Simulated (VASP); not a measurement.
SnSeS: equation of state with PBEsol

SnSeS:

```
Sn Se S
1.0
     3.76020    0.00000    0.00000
    -1.88010    3.25643    0.00000
     0.00000    0.00000    6.36403
Sn Se S
1 1 1
Direct
  0.33333 0.66667 0.00765
  0.00000 0.00000 0.75771
  0.66667 0.33333 0.23464
```

The cell comes from a database or a generator and needn't be the stable form of this composition.

* Program: VASP 6.6.1
* Task: equation of state
* Functional: PBEsol
* Potentials or basis: VASP PAW PBE potentials, release 64 (Sn_d, Se, S)
* Cutoff: 520 eV
* k mesh: 8 × 8 × 4
* Occupations: fermi-dirac, width 0.05 eV
* Spin: no spin polarisation
* Ladder: free
* Further INCAR settings: ALGO = Normal; EDIFF = 1e-07; NBANDS = 20

```
Equilibrium volume                        : 25.72 Å³/atom
Bulk modulus at fixed shape and positions : 68 GPa
Pressure derivative of the bulk modulus   : 4.8
```

Energy against volume, from the lowest point:
| volume (Å³/atom) | energy (meV/atom) |
| --- | --- |
| 24.417 | 15.16 |
| 24.936 | 4.95 |
| 25.456 | 0.09 |
| 25.975 | 0.00 |
| 26.495 | 4.15 |
| 27.015 | 12.08 |
| 27.534 | 23.36 |

All runs of the series together: 4.5 min on 1 thread of Intel(R) Xeon(R) Platinum 8488C (Sapphire Rapids), on a shared host.

Caveat: the cell was scaled at fixed shape and fractional positions, which overstates the stiffness of a crystal with free parameters, most of all of layers and chains; the PAW data sets were made with another functional, which shifts forces and pressure a little; this functional lacks dispersion, which binds the layers, so the pressure and a relaxed spacing across them are unreliable.
